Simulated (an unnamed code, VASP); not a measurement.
# Sr2Fe2S2OF2: VASP beside the unnamed code, part 2 of 3

Wanted: the spread between two codes on one cell, functional and k mesh.

VASP 6.6.1 and the unnamed code.

So far. Step 2 (unnamed code: single point, LDA): The run ends at a pressure of -9.46 GPa, with forces up to 0.54 eV/Å.

## (3) VASP: single point, LDA

Level of this step: LDA, spin-polarised from an antiferromagnetic start; plane waves and PAW (Sr_sv, Fe, S, F, O) (VASP).

The same cell, functional (in two slightly different forms), mesh and smearing now go to VASP, with its own data sets and cutoff.

Lines of VASP's logs that name or quote its potential files are left out.

Contents of INCAR:

```
SYSTEM = Sr2Fe2S2OF2
PREC = Accurate
ENCUT = 480
EDIFF = 1E-06
NELM = 150
ISMEAR = 1
SIGMA = 0.15
LREAL = .FALSE.
ALGO = Normal
GGA = CA
NBANDS = 47
ISPIN = 2
MAGMOM = 0 0 3 -3 0 0 0 0 0
LMAXMIX = 4
LORBIT = 11
LWAVE = .FALSE.
LCHARG = .FALSE.
KPAR = 8
```

Contents of POSCAR:

```
Sr2Fe2S2OF2
1.0
   -2.0200000000      2.0200000000      8.9990000000
    2.0200000000     -2.0200000000      8.9990000000
    2.0200000000      2.0200000000     -8.9990000000
Sr Fe S F O
2 2 2 2 1
Direct
    0.3290000000      0.3290000000      0.0000000000
    0.6710000000      0.6710000000      0.0000000000
    0.5000000000      0.0000000000      0.5000000000
    0.0000000000      0.5000000000      0.5000000000
    0.9061900000      0.9061900000      0.0000000000
    0.0938100000      0.0938100000      0.0000000000
    0.7500000000      0.2500000000      0.5000000000
    0.2500000000      0.7500000000      0.5000000000
    0.5000000000      0.5000000000      0.0000000000
```

Contents of KPOINTS:

```
Automatic mesh
0
Gamma
10 10 10
0 0 0
```

PAW data sets: Sr_sv, Fe, S, F and O (LDA family, release 64).

The run is started by

```bash
$ mpirun -np 8 vasp_std
```

Numbers of over 12 decimals in the logs are rounded to 6 here.

The log of the run:

```text
[banner, memory and clock lines left out]
running    8 mpi-ranks, on    1 nodes
 distrk:  each k-point on    1 cores,    8 groups
 distr:  one band on    1 cores,    1 groups

 POSCAR found type information on POSCAR SrFeS F O
 POSCAR found :  5 types and       9 ions
|                                                                             |
|           W    W    AA    RRRRR   N    N  II  N    N   GGGG   !!!           |
|           W    W   A  A   R    R  NN   N  II  NN   N  G    G  !!!           |
|           W    W  A    A  R    R  N N  N  II  N N  N  G       !!!           |
|           W WW W  AAAAAA  RRRRR   N  N N  II  N  N N  G  GGG   !            |
|           WW  WW  A    A  R   R   N   NN  II  N   NN  G    G                |
|           W    W  A    A  R    R  N    N  II  N    N   GGGG   !!!           |
|                                                                             |
|     For optimal performance we recommend to set                             |
|       NCORE = 2 up to number-of-cores-per-socket                            |
|     NCORE specifies how many cores store one orbital (NPAR=cpu/NCORE).      |
|     This setting can greatly improve the performance of VASP for DFT.       |
|     The default, NCORE=1 might be grossly inefficient on modern             |
|     multi-core architectures or massively parallel machines. Do your        |
|     Unfortunately you need to use the default for GW and RPA                |
|     calculations (for HF NCORE is supported but not extensively tested      |
|     yet).                                                                   |
|                                                                             |

 LDA part: xc-table for (Slater(with rela. corr.)+CA(PZ))
 , standard interpolation
 POSCAR, INCAR and KPOINTS ok, starting setup
 FFT: planning ... GRIDC
 FFT: planning ... GRID_SOFT
 FFT: planning ... GRID
 WAVECAR not read
 entering main loop
       N       E                     dE             d eps       ncg     rms          rms(c)
DAV:   1     0.704783892721E+03    0.70478E+03   -0.28931E+04 19176   0.138E+03
DAV:   2     0.315313357585E+02   -0.67325E+03   -0.63174E+03 19991   0.384E+02
DAV:   3    -0.599587306346E+02   -0.91490E+02   -0.88907E+02 24561   0.156E+02
DAV:   4    -0.668957875539E+02   -0.69371E+01   -0.68764E+01 30688   0.400E+01
DAV:   5    -0.672530791525E+02   -0.35729E+00   -0.35658E+00 31863   0.743E+00    0.334E+01
DAV:   6    -0.699371667243E+02   -0.26841E+01   -0.90019E+01 26756   0.747E+01    0.511E+01
DAV:   7    -0.600696455484E+02    0.98675E+01   -0.57521E+01 27057   0.955E+01    0.191E+01
DAV:   8    -0.607578524047E+02   -0.68821E+00   -0.82292E+00 25395   0.120E+01    0.901E+00
DAV:   9    -0.601445474431E+02    0.61330E+00   -0.15419E+00 32177   0.127E+01    0.213E+00
DAV:  10    -0.601633061798E+02   -0.18759E-01   -0.49366E-01 27616   0.387E+00    0.134E+00
DAV:  11    -0.601597091840E+02    0.35970E-02   -0.34689E-02 31315   0.121E+00    0.744E-01
DAV:  12    -0.601579200620E+02    0.17891E-02   -0.52960E-03 27769   0.472E-01    0.382E-01
DAV:  13    -0.601586773582E+02   -0.75730E-03   -0.31331E-03 28610   0.328E-01    0.263E-01
DAV:  14    -0.601584192931E+02    0.25807E-03   -0.33935E-04 31674   0.153E-01    0.179E-01
DAV:  15    -0.601581878415E+02    0.23145E-03   -0.67511E-04 27580   0.151E-01    0.925E-02
DAV:  16    -0.601582152100E+02   -0.27369E-04   -0.12581E-04 29578   0.945E-02    0.382E-02
DAV:  17    -0.601582103771E+02    0.48329E-05   -0.19462E-05 28268   0.299E-02    0.198E-02
DAV:  18    -0.601582102562E+02    0.12091E-06   -0.33122E-06 18091   0.123E-02
   1 F= -.60158210E+02 E0= -.60152711E+02  d E =-.164964E-01  mag=     0.0000
```

From OUTCAR (step 3):

```text
ion  position               nearest neighbor table
   1  0.329  0.329  0.000-   7 2.47   8 2.47   8 2.47   7 2.47   9 3.08   5 3.18   5 3.18   5 3.18
                             5 3.18   4 3.68   4 3.68   3 3.68   3 3.68   2 4.03   2 4.03   2 4.03
   2  0.671  0.671  0.000-   8 2.47   7 2.47   7 2.47   8 2.47   9 3.08   6 3.18   6 3.18   6 3.18
                             6 3.18   3 3.68   3 3.68   4 3.68   4 3.68   1 4.03   1 4.03   1 4.03
   3  0.500  0.000  0.500-   9 2.02   9 2.02   6 2.63   6 2.63   5 2.63   5 2.63   4 2.86   4 2.86
                             4 2.86   4 2.86   2 3.68   2 3.68   1 3.68   1 3.68
   4  0.000  0.500  0.500-   9 2.02   9 2.02   6 2.63   6 2.63   5 2.63   5 2.63   3 2.86   3 2.86
                             3 2.86   3 2.86   2 3.68   1 3.68   1 3.68   2 3.68
   5  0.906  0.906  0.000-   3 2.63   4 2.63   3 2.63   4 2.63   1 3.18   1 3.18   1 3.18   1 3.18

  LATTYP: Found a body centered tetragonal cell.
 ALAT       =     4.0400000000
 C/A-ratio  =     4.4549504950

 Subroutine GETGRP returns: Found 16 space group operations
 (whereof 16 operations were pure point group operations)

The static configuration has the point symmetry D_4h.

 Found    102 irreducible k-points:

   k-points           NKPTS =    102   k-points in BZ     NKDIM =    102   number of bands    NBANDS=     47

   dimension x,y,z NGX =    70 NGY =   70 NGZ =   70
   dimension x,y,z NGXF=   140 NGYF=  140 NGZF=  140

   ENCUT  =  480.0 eV  35.28 Ry    5.94 a.u.  16.87 16.87 16.87*2*pi/ulx,y,z

   NELECT =      68.0000    total number of electrons

 k-points in reciprocal lattice and weights: Automatic mesh
   0.00000000  0.00000000  0.00000000       0.001
   0.10000000  0.00000000  0.00000000       0.008
   0.20000000  0.00000000  0.00000000       0.008
   0.30000000  0.00000000  0.00000000       0.008
   0.40000000 -0.00000000  0.00000000       0.008
   0.50000000  0.00000000  0.00000000       0.004
   0.10000000  0.10000000  0.00000000       0.008
   0.20000000  0.10000000  0.00000000       0.016
   0.30000000  0.10000000  0.00000000       0.016
[...]
-0.40000000 -0.40000000  0.40000000       0.002
   0.50000000  0.50000000  0.50000000       0.001

 average (electrostatic) potential at core
       1 -36.2798       2 -36.2798       3 -46.1616       4 -46.1616       5 -87.7058
       6 -87.7058       7 -75.7492       8 -75.7492       9 -73.4210

 E-fermi :   4.1724

 spin component 1
 k-point     1 :       0.0000    0.0000    0.0000
  band No.  band energies     occupation
    ...
     30       1.9928      1.00000
     31       2.2751      1.00000
     32       2.3187      1.00000
     33       3.3518      1.00000
     34       3.7952      1.00108
     35       4.2366      0.17205
     36       4.3654     -0.03491
     37       4.9218     -0.00000
     38       5.4237     -0.00000
     39       6.4584     -0.00000
    ...

 k-point     2 :       0.1000    0.0000    0.0000
  band No.  band energies     occupation
    ...
     30       2.0688      1.00000
     31       2.2736      1.00000
     32       2.3146      1.00000
     33       3.2745      1.00000
     34       3.7977      1.00117
     35       4.2627      0.07914
     36       4.3177     -0.02160
     37       5.0486     -0.00000
     38       5.4096     -0.00000
     39       6.7928     -0.00000
    ...

 k-point     3 :       0.2000    0.0000    0.0000
  band No.  band energies     occupation
    ...
     30       2.1370      1.00000
     31       2.2150      1.00000
     32       2.2946      1.00000
     33       3.1202      1.00000
     34       3.7998      1.00124
     35       4.3329     -0.03094
     36       4.3748     -0.03345
     37       5.3284     -0.00000
     38       5.3733     -0.00000
     39       7.3855      0.00000
    ...

 k-point     4 :       0.3000    0.0000    0.0000
  band No.  band energies     occupation
    ...
     30       1.9708      1.00000
     31       2.2368      1.00000
     32       2.3451      1.00000
     33       3.1401      1.00000
     34       3.8033      1.00138
     35       4.4233     -0.01976
     36       4.5751     -0.00049
     37       5.3293     -0.00000
     38       5.6058     -0.00000
     39       7.5129      0.00000
    ...

 k-point     5 :       0.4000   -0.0000    0.0000
  band No.  band energies     occupation
    ...
     30       1.7822      1.00000
     31       2.3022      1.00000
     32       2.3873      1.00000
     33       3.2772      1.00000
     34       3.8124      1.00179
     35       4.4992     -0.00430
     36       4.7809     -0.00000
     37       5.2946     -0.00000
     38       5.7957     -0.00000
     39       7.1838      0.00000
    ...

 k-point     6 :       0.5000    0.0000    0.0000
  band No.  band energies     occupation
    ...
     30       1.6895      1.00000
     31       2.3242      1.00000
     32       2.4021      1.00000
     33       3.3483      1.00000
     34       3.8179      1.00209
     35       4.5289     -0.00197
     36       4.8678     -0.00000
     37       5.2816     -0.00000
     38       5.8632     -0.00000
     39       7.0496     -0.00000
    ...

  Total      -10.0600668    -10.0600668     -6.5169903      0.0000000      0.0000000      0.0000000
  in kB     -109.7373486   -109.7373486    -71.0887168      0.0000000      0.0000000      0.0000000
  external PRESSURE =     -96.8544713 kB  Pullay stress =       0.0000000 kB

  energy-cutoff  :      480.00
  volume of cell :      146.88
      direct lattice vectors                 reciprocal lattice vectors
    -2.020000000  2.020000000  8.999000000     0.000000000  0.247524752  0.055561729
     2.020000000 -2.020000000  8.999000000     0.247524752  0.000000000  0.055561729
     2.020000000  2.020000000 -8.999000000     0.247524752  0.247524752  0.000000000

 POSITION                                       TOTAL-FORCE (eV/Angst)
 -----------------------------------------------------------------------------------
      0.00000      0.00000      5.92134        -0.000000     -0.000000      0.013016
      0.00000      0.00000     12.07666        -0.000000     -0.000000     -0.013016
      0.00000      2.02000      0.00000        -0.000000     -0.000000     -0.000000
      2.02000      0.00000      0.00000        -0.000000     -0.000000     -0.000000
      0.00000      0.00000     16.30961         0.000000      0.000000      0.559506
      0.00000      0.00000      1.68839         0.000000      0.000000     -0.559506
     -0.00000      2.02000      4.49950        -0.000000     -0.000000     -0.000000
      2.02000     -0.00000      4.49950        -0.000000     -0.000000     -0.000000
      0.00000      0.00000      8.99900        -0.000000     -0.000000     -0.000000
 -----------------------------------------------------------------------------------
    total drift:                                0.000000     -0.000000     -0.000000

  FREE ENERGIE OF THE ION-ELECTRON SYSTEM (eV)
  ---------------------------------------------------
  free  energy   TOTEN  =       -60.1582102562 eV

  energy  without entropy=      -60.1417138210  energy(sigma->0) =      -60.15271144

 total charge
# of ion       s       p       d       tot
------------------------------------------
    1        2.000   5.777   0.198   7.975
    2        2.000   5.777   0.198   7.975
    3        0.315   0.370   6.163   6.848
    4        0.315   0.370   6.163   6.848
    5        1.323   2.367   0.000   3.690
    6        1.323   2.367   0.000   3.690
    7        1.731   4.356   0.000   6.087
    8        1.731   4.356   0.000   6.087
    9        1.551   3.398   0.000   4.948
--------------------------------------------------
tot         12.288  29.138  12.721  54.148

 magnetization (x)
# of ion       s       p       d       tot
------------------------------------------
    1        0.000   0.000   0.000   0.000
    2        0.000   0.000   0.000   0.000
    3        0.017   0.019   3.001   3.037
    4       -0.017  -0.019  -3.001  -3.037
    5        0.000   0.000   0.000   0.000
    6        0.000   0.000   0.000   0.000
    7        0.000   0.000   0.000   0.000
    8        0.000   0.000   0.000   0.000
    9        0.000   0.000   0.000   0.000
--------------------------------------------------
tot          0.000   0.000   0.000   0.000

[... 6 further parts left out ...]
```

The run ends at a pressure of -9.69 GPa, with forces up to 0.56 eV/Å.

## (4) Comparison

Known differences besides the PAW data sets themselves: the two LDA forms differ slightly; the data sets hold 84 valence electrons in the unnamed code (default PAW (the set named soft_2) files) and 68 in VASP; the cutoff is 420 eV in the unnamed code and 480 eV in VASP; the unnamed code makes its cores anew for this functional, VASP keeps those of its LDA data sets; site moments are counted in spheres of each program's own size. Total energies have different zeros and are not compared.

Compared:

| quantity | unnamed code | VASP | difference |
| --- | --- | --- | --- |
| pressure (GPa) | -9.46 | -9.69 | +0.22 |
| moment on Fe4 (μB) | -2.88 | -3.04 | +0.16 |
| moment on Fe3 (μB) | 2.88 | 3.04 | -0.16 |

Forces (eV/Å; atoms numbered as in POSCAR):

| atom | unnamed code x, y, z | VASP x, y, z |
| --- | --- | --- |
| Sr1 | 0.000, 0.000, -0.066 | 0.000, 0.000, 0.013 |
| Sr2 | 0.000, 0.000, 0.066 | 0.000, 0.000, -0.013 |
| Fe3 | 0.000, 0.000, 0.000 | 0.000, 0.000, 0.000 |
| Fe4 | 0.000, 0.000, 0.000 | 0.000, 0.000, 0.000 |
| S5 | 0.000, 0.000, 0.537 | 0.000, 0.000, 0.560 |
| S6 | 0.000, 0.000, -0.537 | 0.000, 0.000, -0.560 |
| F7 | 0.000, 0.000, 0.000 | 0.000, 0.000, 0.000 |
| F8 | 0.000, 0.000, 0.000 | 0.000, 0.000, 0.000 |
| O9 | 0.000, 0.000, 0.000 | 0.000, 0.000, 0.000 |

The forces differ by 22 meV/Å r.m.s., which is 14.7 % of the r.m.s. force of 0.15 eV/Å (both taken over all components). The unnamed code's pressure holds a Pulay correction of 0.36 GPa; VASP's holds none.

## (5) What moves the difference

The difference is large enough to ask for its cause, so further runs change the set-up of one program at a time, as the table lists.

| run | r.m.s. force difference (meV/Å) |
| --- | --- |
| as above | 22 |
| cores kept as stored, as VASP does, whose cores stay as stored | 22 |
| norm-conserving potentials (cutoff 1225 eV) | 29 |

Wall times of the further runs, in the table's order: the unnamed code 95 s and the unnamed code 4 min, on 4 threads of Arm Neoverse V2, shared host.

## (6) VASP: single point, PBE

A single point gives forces, pressure and levels at one fixed geometry, so differences don't come from the geometry; what else differs is listed under the comparison.

Edit INCAR of step 3 so:

```diff
@@ -9,3 +9,3 @@
 ALGO = Normal
-GGA = CA
+GGA = PE
 NBANDS = 47
```

POSCAR is that of step 3.

KPOINTS is that of step 3.

PAW data sets: Sr_sv, Fe, S, F and O (PBE family, release 64).

The run is started by

```bash
$ mpirun -np 8 vasp_std
```

The log of the run:

```text
[banner, memory and clock lines left out]
running    8 mpi-ranks, on    1 nodes
[...]
[... a notice as in an earlier step ...]

 LDA part: xc-table for (Slater+PW92), standard interpolation
 POSCAR, INCAR and KPOINTS ok, starting setup
[...]
entering main loop
       N       E                     dE             d eps       ncg     rms          rms(c)
DAV:   1     0.693045788687E+03    0.69305E+03   -0.29239E+04 19176   0.137E+03
DAV:   2     0.324287862886E+02   -0.66062E+03   -0.61951E+03 20099   0.377E+02
DAV:   3    -0.549094655904E+02   -0.87338E+02   -0.85119E+02 23897   0.152E+02
DAV:   4    -0.615293426340E+02   -0.66199E+01   -0.65625E+01 30472   0.378E+01
[...]
DAV:  16    -0.548403401445E+02   -0.62757E-05   -0.41591E-05 29088   0.355E-02    0.182E-02
DAV:  17    -0.548403376801E+02    0.24644E-05   -0.79531E-06 28468   0.226E-02    0.732E-03
DAV:  18    -0.548403379000E+02   -0.21982E-06   -0.29773E-06 21736   0.930E-03
   1 F= -.54840338E+02 E0= -.54843483E+02  d E =0.943599E-02  mag=    -0.0000
```

From OUTCAR (step 6):

```text
  Total       -0.5365660     -0.5365660      0.0782558      0.0000000      0.0000000     -0.0000000
  in kB       -5.8529763     -5.8529763      0.8536305      0.0000000      0.0000000     -0.0000000
  external PRESSURE =      -3.6174407 kB  Pullay stress =       0.0000000 kB

 POSITION                                       TOTAL-FORCE (eV/Angst)
 -----------------------------------------------------------------------------------
      0.00000      0.00000      5.92134        -0.000000     -0.000000      0.210571
      0.00000      0.00000     12.07666         0.000000      0.000000     -0.210571
      0.00000      2.02000      0.00000         0.000000      0.000000     -0.000000
      2.02000      0.00000      0.00000         0.000000      0.000000     -0.000000
      0.00000      0.00000     16.30961        -0.000000     -0.000000      0.311857
      0.00000      0.00000      1.68839         0.000000      0.000000     -0.311857
     -0.00000      2.02000      4.49950         0.000000      0.000000     -0.000000
      2.02000     -0.00000      4.49950         0.000000      0.000000      0.000000
      0.00000      0.00000      8.99900         0.000000      0.000000     -0.000000
 -----------------------------------------------------------------------------------
    total drift:                                0.000000      0.000000     -0.000000

  FREE ENERGIE OF THE ION-ELECTRON SYSTEM (eV)
  ---------------------------------------------------
  free  energy   TOTEN  =       -54.8403379000 eV

  energy  without entropy=      -54.8497738929  energy(sigma->0) =      -54.84348323

 magnetization (x)
# of ion       s       p       d       tot
------------------------------------------
    1        0.000   0.000   0.000   0.000
    2        0.000   0.000   0.000   0.000
    3        0.024   0.022   3.236   3.281
    4       -0.024  -0.022  -3.236  -3.281
    5        0.000   0.000   0.000   0.000
    6        0.000   0.000   0.000   0.000
    7        0.000   0.000   0.000   0.000
    8        0.000   0.000   0.000   0.000
    9        0.000   0.000   0.000   0.000
--------------------------------------------------
tot          0.000   0.000   0.000   0.000

[... 2 parts as in an earlier step ...]

[... 1 further part left out ...]
[key lines of the parts left out:]
E-fermi :   4.4024
```

The run ends at a pressure of -0.36 GPa, with forces up to 0.31 eV/Å.

## (7) the unnamed code: single point, PBE

The same cell, functional, mesh and smearing now go to the unnamed code, which takes its cutoff from its data sets.

Contents of input.yaml:

```yaml
crystal:
  lattice:
    - [-2.02, 2.02, 8.999]
    - [2.02, -2.02, 8.999]
    - [2.02, 2.02, -8.999]
  atoms:
    - { symbol: Sr, position: [0.329, 0.329, 0.0] }
    - { symbol: Sr, position: [0.671, 0.671, 0.0] }
    - { symbol: Fe, position: [0.5, 0.0, 0.5], spin: 3.0 }
    - { symbol: Fe, position: [0.0, 0.5, 0.5], spin: -3.0 }
    - { symbol: S, position: [0.90619, 0.90619, 0.0] }
    - { symbol: S, position: [0.09381, 0.09381, 0.0] }
    - { symbol: F, position: [0.75, 0.25, 0.5] }
    - { symbol: F, position: [0.25, 0.75, 0.5] }
    - { symbol: O, position: [0.5, 0.5, 0.0] }
hamiltonian:
  xc: pbe
  pseudopotentials: { kind: paw }
magnetization:
  spin_polarized: true
kpoints:
  mp_grid: { grid: [10, 10, 10] }
scf:
  occupations: { method: methfessel_paxton, width: 0.15 }
  n_extra_bands: 11
output:
  forces: true
  stress: true
  eigenvalues: true
```

The run is started by

```bash
$ dft run input.yaml --threads 4 --pin off --max-ram 9216MiB --backend cpu --events-out ev --progress --plain --runs-dir out
```

The log of the run:

```text
[...]
Crystal: 9 atoms, lattice volume = 146.878 Å³
Basis set: ecut = 420 eV, 2899 PW (Γ), FFT grids on a1+a3, a2+a3, a3, exchange–correlation on 60×60×128 points (8 copies of the dense FFT grid, shifted against one another)
Bands: 53, of which v1, the nominal top of the filled ones, is band 42 counted from 1 (41 counted from 0)
[...]
k-point 1 ↑: bands = [... 38 lower, 7.9833, 8.0892, 8.8444, 9.4479, 10.1239, 10.2400, 10.7914, 11.3900, ... 7 higher]
  k-point 2 ↑: bands = [... 38 lower, 7.9235, 8.4925, 8.6571, 9.6501, 10.2231, 10.2899, 11.1541, 11.2742, ... 7 higher]
  k-point 170 ↓: bands = [... 38 lower, 7.5865, 7.9692, 8.9628, 9.2848, 10.1027, 10.2929, 10.6566, 11.5834, ... 7 higher]
[key lines of the parts left out:]
SCF converged after 25 iterations
Magnetization: 0.0001 μB (42.0000 up, 42.0000 down)
Free energy (F): -20047.895943 eV
Fermi energy:    9.810248 eV
P = ⅓ Tr σ = -0.4284 GPa (-4.284 kbar)
```

Elapsed: 87 s, on 4 threads of Arm Neoverse V2, shared host; peak memory 1.8 GiB.

The run ends at a pressure of -0.43 GPa, with forces up to 0.30 eV/Å.

(Part 2 of 3 ends here.)

[Lines on the potential files, build, host, timing and source positions are cut from VASP's logs without a mark.]

[Logs are printed without paths, hosts, clocks, repeated set-up lines and the standing remarks that a program may print on its own settings, such as how far it seeks lower states.]

[Hosts, paths, dates, database ids (printed as entryN), source tags and the programs' standing remarks are cut or masked in the printed files.]
